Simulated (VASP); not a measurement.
Wanted: the native input for a VASP 6.6.1 run.

```
Task                   : single point
Functional             : LDA
Potentials or basis    : VASP PAW LDA potentials, release 64 (La, Hg)
Cutoff                 : 520 eV
k mesh                 : 9 × 9 × 9
Occupations            : fermi-dirac, width 0.05 eV
Spin                   : no spin polarisation
Dipole correction      : no
Further INCAR settings : ALGO = Normal; EDIFF = 1e-06; NBANDS = 18
```

The structure of LaHg lies in POSCAR:

```
LaHg
1.0
    3.8452546524      0.0000000000      0.0000000000
    0.0000000000      3.8452546524      0.0000000000
    0.0000000000      0.0000000000      3.8452546524
La Hg
1 1
Direct
    0.5000000000      0.5000000000      0.5000000000
    0.0000000000      0.0000000000      0.0000000000
```

The cell comes from a database or a generator and needn't be the stable form of this composition.

The cell isn't the ideal one: functional lda, volume scaled by 0.96.

The input as run:

INCAR

```
SYSTEM = LaHg
PREC = Accurate ; ENCUT = 520
EDIFF = 1E-6 ; ISMEAR = -1
SIGMA = 0.05 ; LREAL = .False.
LASPH = .True. ; NELM = 60
ALGO = Normal ; ISIF = 2
LWAVE = .False. ; LCHARG = .True.
GGA = CA ; LELF = .True.
LVHAR = .True. ; NBANDS = 18
```

KPOINTS

```
Automatic mesh
0
Gamma
  9 9 9
  0 0 0
```

Potentials or basis: VASP PAW LDA potentials, release 64 (La, Hg).

Launch:

```bash
$ cat potpaw_LDA.64/La/POTCAR potpaw_LDA.64/Hg/POTCAR > POTCAR
$ mpirun -np 1 vasp_std > vasp.out
```

Results of the run:

| Quantity | Value |
| --- | --- |
| Pressure | -2.0 GPa |
| Band gap on the k mesh | none (metal or under the smearing width) |

Run time: 15 s on 1 thread of Intel(R) Xeon(R) 6975P-C (Granite Rapids), with other jobs on the host, peak memory 0.18 GiB.
